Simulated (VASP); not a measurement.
# BaH5ClO3 (P4/nmm) in VASP: electric field gradients with r2SCAN

Aim: the electric field gradients of BaH5ClO3 with r2SCAN.

Everything below comes from runs of VASP 6.6.1. Logs are shortened: lines on timing, memory, paths and dates and some standing lists are left out, and cuts for length are marked.

## 1. The cell of the first run

It takes space group P4/nmm (No. 129, tetragonal). The conventional cell has a = 4.560 Å, b = 4.560 Å, c = 11.687 Å, α = 90.00°, β = 90.00°, γ = 90.00°. Ba (site symmetry 4mm) has 4 O at 2.80 Å and 5 Cl at 3.19 to 3.38 Å and 9 H at 3.29 to 3.65 Å within 3.7 Å. H (site symmetry m) has 1 O at 1.02 Å within 1.4 Å. Within 1.3 Å of H (site symmetry 4mm) lie 1 O at 0.97 Å. Within 4.2 Å of Cl (site symmetry 4mm) lie 5 Ba at 3.19 to 3.38 Å and 5 O at 3.48 to 3.88 Å and 4 H at 3.54 Å and 4 Cl at 3.89 Å. O (site symmetry 2mm) has 2 H at 1.02 Å within 1.4 Å. O (site symmetry 4mm) has 1 H at 0.97 Å within 1.3 Å.

## 2. Electric field gradients, r2SCAN

The input, POSCAR:

```
BaH5ClO3
1.0
    4.5601840000      0.0000000000      0.0000000000
    0.0000000000      4.5601840000      0.0000000000
    0.0000000000      0.0000000000     11.6867370000
Ba H Cl O
2 10 2 6
Direct
    0.0000000000      0.5000000000      0.8208930000
    0.5000000000      0.0000000000      0.1791070000
    0.1814770000      0.0000000000      0.6305260000
    0.8185230000      0.0000000000      0.6305260000
    0.5000000000      0.6814770000      0.6305260000
    0.5000000000      0.3185230000      0.6305260000
    0.3185230000      0.5000000000      0.3694740000
    0.6814770000      0.5000000000      0.3694740000
    0.0000000000      0.8185230000      0.3694740000
    0.0000000000      0.1814770000      0.3694740000
    0.5000000000      0.0000000000      0.4912080000
    0.0000000000      0.5000000000      0.5087920000
    0.5000000000      0.0000000000      0.9065380000
    0.0000000000      0.5000000000      0.0934620000
    0.0000000000      0.0000000000      0.6816750000
    0.5000000000      0.5000000000      0.6816750000
    0.5000000000      0.5000000000      0.3183250000
    0.0000000000      0.0000000000      0.3183250000
    0.5000000000      0.0000000000      0.5741880000
    0.0000000000      0.5000000000      0.4258120000
```

The input, INCAR.step1:

```
PREC = Accurate
ENCUT = 910
ISMEAR = -1
SIGMA = 0.02
LREAL = Auto
LASPH = True
NELM = 120
NBANDS = 56
GGA = PE
ALGO = Normal
EDIFF = 1E-5
LWAVE = True
LCHARG = False
GGA_COMPAT = False
```

The input, INCAR.step2:

```
PREC = Accurate
ENCUT = 910
EDIFF = 1E-7
ISMEAR = -1
SIGMA = 0.02
LREAL = Auto
LASPH = True
NELM = 120
ALGO = Normal
ISIF = 2
LWAVE = False
LCHARG = False
METAGGA = R2SCAN
LMIXTAU = True
LEFG = True
NBANDS = 56
ISTART = 1
GGA_COMPAT = False
```

The input, KPOINTS:

```
Automatic mesh
0
Gamma
  5 5 2
```

Potentials or basis: VASP PAW PBE potentials, release 64 (Ba_sv, H_h, Cl, O_h).

Started as:

```
$ cat potpaw_PBE.64/Ba_sv/POTCAR potpaw_PBE.64/H_h/POTCAR potpaw_PBE.64/Cl/POTCAR potpaw_PBE.64/O_h/POTCAR > POTCAR
$ cp INCAR.step1 INCAR
$ mpirun -np 1 vasp_std > vasp.out
$ cp INCAR.step2 INCAR
$ mpirun -np 1 vasp_std > vasp.out
```

OUTCAR:

```text
PREC = Accurate
   ENCUT = 910
   EDIFF = 1E-7
   ISMEAR = -1
   LREAL = Auto
   LASPH = True
   NELM = 120
   ISIF = 2
   METAGGA = R2SCAN
   ISTART = 1

 ion  position               nearest neighbor table
   1  0.000  0.500  0.821-  15 2.80  16 2.80  15 2.80  16 2.80  14 3.19  13 3.38  13 3.38  13 3.38
                            13 3.38
   2  0.500  0.000  0.179-  17 2.80  18 2.80  17 2.80  18 2.80  13 3.19  14 3.38  14 3.38  14 3.38
                            14 3.38
   3  0.181  0.000  0.631-  15 1.02
   4  0.819  0.000  0.631-  15 1.02
   5  0.500  0.681  0.631-  16 1.02
   6  0.500  0.319  0.631-  16 1.02
   7  0.319  0.500  0.369-  17 1.02
   8  0.681  0.500  0.369-  17 1.02
   9  0.000  0.819  0.369-  18 1.02
  10  0.000  0.181  0.369-  18 1.02
  11  0.500  0.000  0.491-  19 0.97
  12  0.000  0.500  0.509-  20 0.97
  13  0.500  0.000  0.907-   2 3.19   1 3.38   1 3.38   1 3.38   1 3.38
  14  0.000  0.500  0.093-   1 3.19   2 3.38   2 3.38   2 3.38   2 3.38
  15  0.000  0.000  0.682-   3 1.02   4 1.02   1 2.80   1 2.80
  16  0.500  0.500  0.682-   5 1.02   6 1.02   1 2.80   1 2.80
  17  0.500  0.500  0.318-   7 1.02   8 1.02   2 2.80   2 2.80
  18  0.000  0.000  0.318-   9 1.02  10 1.02   2 2.80   2 2.80
  19  0.500  0.000  0.574-  11 0.97
  20  0.000  0.500  0.426-  12 0.97

  LATTYP: Found a simple tetragonal cell.
 ALAT       =     4.5601840000
 C/A-ratio  =     2.5627775107

  Lattice vectors:

 A1 = (   4.5601840000,   0.0000000000,   0.0000000000)
 A2 = (   0.0000000000,   4.5601840000,   0.0000000000)
 A3 = (   0.0000000000,   0.0000000000,  11.6867370000)

Analysis of symmetry for initial positions (statically):
=====================================================================
 Subroutine PRICEL returns:
 Original cell was already a primitive cell.

 Routine SETGRP: Setting up the symmetry group for a
 simple tetragonal supercell.

 Subroutine GETGRP returns: Found 16 space group operations
 (whereof  8 operations were pure point group operations)
 out of a pool of 16 trial point group operations.

The static configuration has the point symmetry D_2d.
 The point group associated with its full space group is D_4h.

[... 853 lines left out ...]

  FORCE on cell =-STRESS in cart. coord.  units (eV):
  Direction    XX          YY          ZZ          XY          YZ          ZX
  --------------------------------------------------------------------------------------
  -------------------------------------------------------------------------------------
  Total       -2.7111141     -2.7111141     -2.9475050      0.0000000     -0.0000000     -0.0000000
  in kB      -17.8731205    -17.8731205    -19.4315358      0.0000000     -0.0000000     -0.0000000
  external PRESSURE =     -18.3925922 kB  Pullay stress =       0.0000000 kB

 VOLUME and BASIS-vectors are now :
 -----------------------------------------------------------------------------
  energy-cutoff  :      910.00
  volume of cell :      243.03
      direct lattice vectors                 reciprocal lattice vectors
     4.560184000  0.000000000  0.000000000     0.219289397  0.000000000  0.000000000
     0.000000000  4.560184000  0.000000000     0.000000000  0.219289397  0.000000000
     0.000000000  0.000000000 11.686737000     0.000000000  0.000000000  0.085567083

 POSITION                                       TOTAL-FORCE (eV/Angst)
 -----------------------------------------------------------------------------------
      0.00000      2.28009      9.59356        -0.000000     -0.000000     -0.094468
      2.28009      0.00000      2.09318        -0.000000     -0.000000      0.094468
      0.82757      0.00000      7.36879        -0.386629     -0.000000      0.241497
      3.73262      0.00000      7.36879         0.386629     -0.000000      0.241497
      2.28009      3.10766      7.36879        -0.000000     -0.386629      0.241497
      2.28009      1.45252      7.36879        -0.000000      0.386629      0.241497
[... 12 lines left out ...]
      2.28009      0.00000      6.71038        -0.000000     -0.000000     -0.389031
      0.00000      2.28009      4.97635        -0.000000     -0.000000      0.389031
 -----------------------------------------------------------------------------------
    total drift:                                0.000000      0.000000      0.000000

  FREE ENERGIE OF THE ION-ELECTRON SYSTEM (eV)
  ---------------------------------------------------
  free  energy   TOTEN  =      -167.0968829429 eV

  energy  without entropy=     -167.0968829429  energy(sigma->0) =     -167.09688294

 Electric field gradients (V/A^2)
---------------------------------------------------------------------
 ion       V_xx      V_yy      V_zz      V_xy      V_xz      V_yz
---------------------------------------------------------------------
   1      13.951    13.951   -27.901    -0.000    -0.000     0.000
   2      13.951    13.951   -27.901     0.000    -0.000     0.000
   3      10.487   -11.775     1.288     0.000   -14.216    -0.000
   4      10.487   -11.775     1.288    -0.000    14.216    -0.000
   5     -11.775    10.487     1.288    -0.000    -0.000   -14.216
   6     -11.775    10.487     1.288    -0.000    -0.000    14.216
[... 12 lines left out ...]
  19     -64.917   -64.917   129.834     0.000     0.000    -0.000
  20     -64.917   -64.917   129.834     0.000     0.000     0.000
---------------------------------------------------------------------

 Electric field gradients after diagonalization (V/A^2)
 (convention: |V_zz| > |V_xx| > |V_yy|)
----------------------------------------------------------------------
 ion       V_xx      V_yy      V_zz     asymmetry (V_yy - V_xx)/ V_zz
----------------------------------------------------------------------
   1      13.951    13.951   -27.901       0.000
   2      13.951    13.951   -27.901       0.000
   3     -11.775    -9.054    20.829       0.131
   4     -11.775    -9.054    20.829       0.131
   5     -11.775    -9.054    20.829       0.131
   6     -11.775    -9.054    20.829       0.131
[... 12 lines left out ...]
  19     -64.917   -64.917   129.834       0.000
  20     -64.917   -64.917   129.834       0.000
----------------------------------------------------------------------

           NMR quadrupolar parameters

 Cq : quadrupolar parameter    Cq=e*Q*V_zz/h
 eta: asymmetry parameters     (V_yy - V_xx)/ V_zz
 Q  : nuclear electric quadrupole moment in mb (millibarn)
----------------------------------------------------------------------
 ion       Cq(MHz)       eta       Q (mb)
----------------------------------------------------------------------
   1      -0.067       0.000       1.000
   2      -0.067       0.000       1.000
   3       0.050       0.131       1.000
   4       0.050       0.131       1.000
   5       0.050       0.131       1.000
   6       0.050       0.131       1.000
[... 12 lines left out ...]
  19       0.314       0.000       1.000
  20       0.314       0.000       1.000
----------------------------------------------------------------------
```

OUTCAR.step1:

```text
PREC = Accurate
   ENCUT = 910
   ISMEAR = -1
   LREAL = Auto
   LASPH = True
[... 930 lines left out ...]
      2.28009      3.10766      7.36879        -0.000000     -0.113554      0.052558
      2.28009      1.45252      7.36879        -0.000000      0.113554      0.052558
[... 12 lines left out ...]
      2.28009      0.00000      6.71038        -0.000000      0.000000     -0.062377
      0.00000      2.28009      4.97635        -0.000000      0.000000      0.062377
 -----------------------------------------------------------------------------------
    total drift:                                0.000000      0.000000      0.000000

  FREE ENERGIE OF THE ION-ELECTRON SYSTEM (eV)
  ---------------------------------------------------
  free  energy   TOTEN  =      -100.8290678025 eV

  energy  without entropy=     -100.8290678024  energy(sigma->0) =     -100.82906780
```

OSZICAR.step1:

```text
N       E                     dE             d eps       ncg     rms          rms(c)
DAV:   1     0.760536187305E+03    0.76054E+03   -0.51354E+04  1344   0.199E+03
DAV:   2     0.529085908658E+01   -0.75525E+03   -0.71315E+03  1792   0.333E+02
DAV:   3    -0.105373397211E+03   -0.11066E+03   -0.10928E+03  1680   0.131E+02
DAV:   4    -0.109503959179E+03   -0.41306E+01   -0.41138E+01  1776   0.249E+01
DAV:   5    -0.109660021228E+03   -0.15606E+00   -0.15600E+00  1840   0.430E+00    0.188E+01
DAV:   6    -0.100826036900E+03    0.88340E+01   -0.33909E+01  1632   0.209E+01    0.745E+00
DAV:   7    -0.100845823843E+03   -0.19787E-01   -0.21332E+00  1808   0.573E+00    0.466E+00
DAV:   8    -0.100826679520E+03    0.19144E-01   -0.35835E-01  1600   0.345E+00    0.847E-01
DAV:   9    -0.100823343142E+03    0.33364E-02   -0.62877E-02  1888   0.116E+00    0.258E-01
DAV:  10    -0.100827814518E+03   -0.44714E-02   -0.10671E-02  1544   0.467E-01    0.147E-01
DAV:  11    -0.100828814898E+03   -0.10004E-02   -0.12261E-03  1720   0.211E-01    0.525E-02
DAV:  12    -0.100829065013E+03   -0.25011E-03   -0.63054E-04  1600   0.141E-01    0.196E-02
DAV:  13    -0.100829073845E+03   -0.88317E-05   -0.20436E-04  1792   0.653E-02    0.184E-02
DAV:  14    -0.100829067802E+03    0.60421E-05   -0.51212E-05  1704   0.404E-02
   1 F= -.10082907E+03 E0= -.10082907E+03  d E =-.298782E-10
```

It took 38 min on 1 thread of Intel Xeon Platinum 8259CL at 2.50GHz (Skylake/Cascade Lake), shared host; peak memory 0.82 GiB.

What came out:

```yaml
Free_energy: -167.0969 eV
Pressure: -1.8 GPa
Largest_force: 0.456 eV/Å
Band_gap_on_the_k_mesh: 5.53 eV
Largest_electric_field_gradient_by_atom: Ba -27.9; H +20.8, +43.1 (each value once); Cl -18.3; O -101.8, +129.8 (each value once) V/Å²
```

Forces in eV/Å, atoms in the order of the input:
```
Ba   0.000  0.000 -0.094
Ba   0.000  0.000  0.094
H   -0.387  0.000  0.241
H    0.387  0.000  0.241
H    0.000 -0.387  0.241
H    0.000  0.387  0.241
H    0.387  0.000 -0.241
H   -0.387  0.000 -0.241
H    0.000  0.387 -0.241
H    0.000 -0.387 -0.241
H    0.000  0.000  0.393
H    0.000  0.000 -0.393
Cl   0.000  0.000 -0.059
Cl   0.000  0.000  0.059
O    0.000  0.000 -0.452
O    0.000  0.000 -0.452
O    0.000  0.000  0.452
O    0.000  0.000  0.452
O    0.000  0.000 -0.389
O    0.000  0.000  0.389
```

Electric field gradients, principal values (V/Å²):
| atom | least | middle | greatest (by size) |
| --- | --- | --- | --- |
| 1 Ba | 13.951 | 13.951 | -27.901 |
| 2 Ba | 13.951 | 13.951 | -27.901 |
| 3 H | -9.054 | -11.775 | 20.829 |
| 4 H | -9.054 | -11.775 | 20.829 |
| 5 H | -9.054 | -11.775 | 20.829 |
| 6 H | -9.054 | -11.775 | 20.829 |
| 7 H | -9.054 | -11.775 | 20.829 |
| 8 H | -9.054 | -11.775 | 20.829 |
| 9 H | -9.054 | -11.775 | 20.829 |
| 10 H | -9.054 | -11.775 | 20.829 |
| 11 H | -21.572 | -21.572 | 43.143 |
| 12 H | -21.572 | -21.572 | 43.143 |
| 13 Cl | 9.169 | 9.169 | -18.338 |
| 14 Cl | 9.169 | 9.169 | -18.338 |
| 15 O | 6.288 | 95.515 | -101.802 |
| 16 O | 6.288 | 95.515 | -101.802 |
| 17 O | 6.288 | 95.515 | -101.802 |
| 18 O | 6.288 | 95.515 | -101.802 |
| 19 O | -64.917 | -64.917 | 129.834 |
| 20 O | -64.917 | -64.917 | 129.834 |

Caveat: without QUAD_EFG the Cq values of the log hold for a quadrupole moment of 1 mb, not for the nuclei; the PAW data sets were made with another functional, which shifts forces and pressure a little; spin-orbit coupling is left out, which moves the levels of the heavy elements.
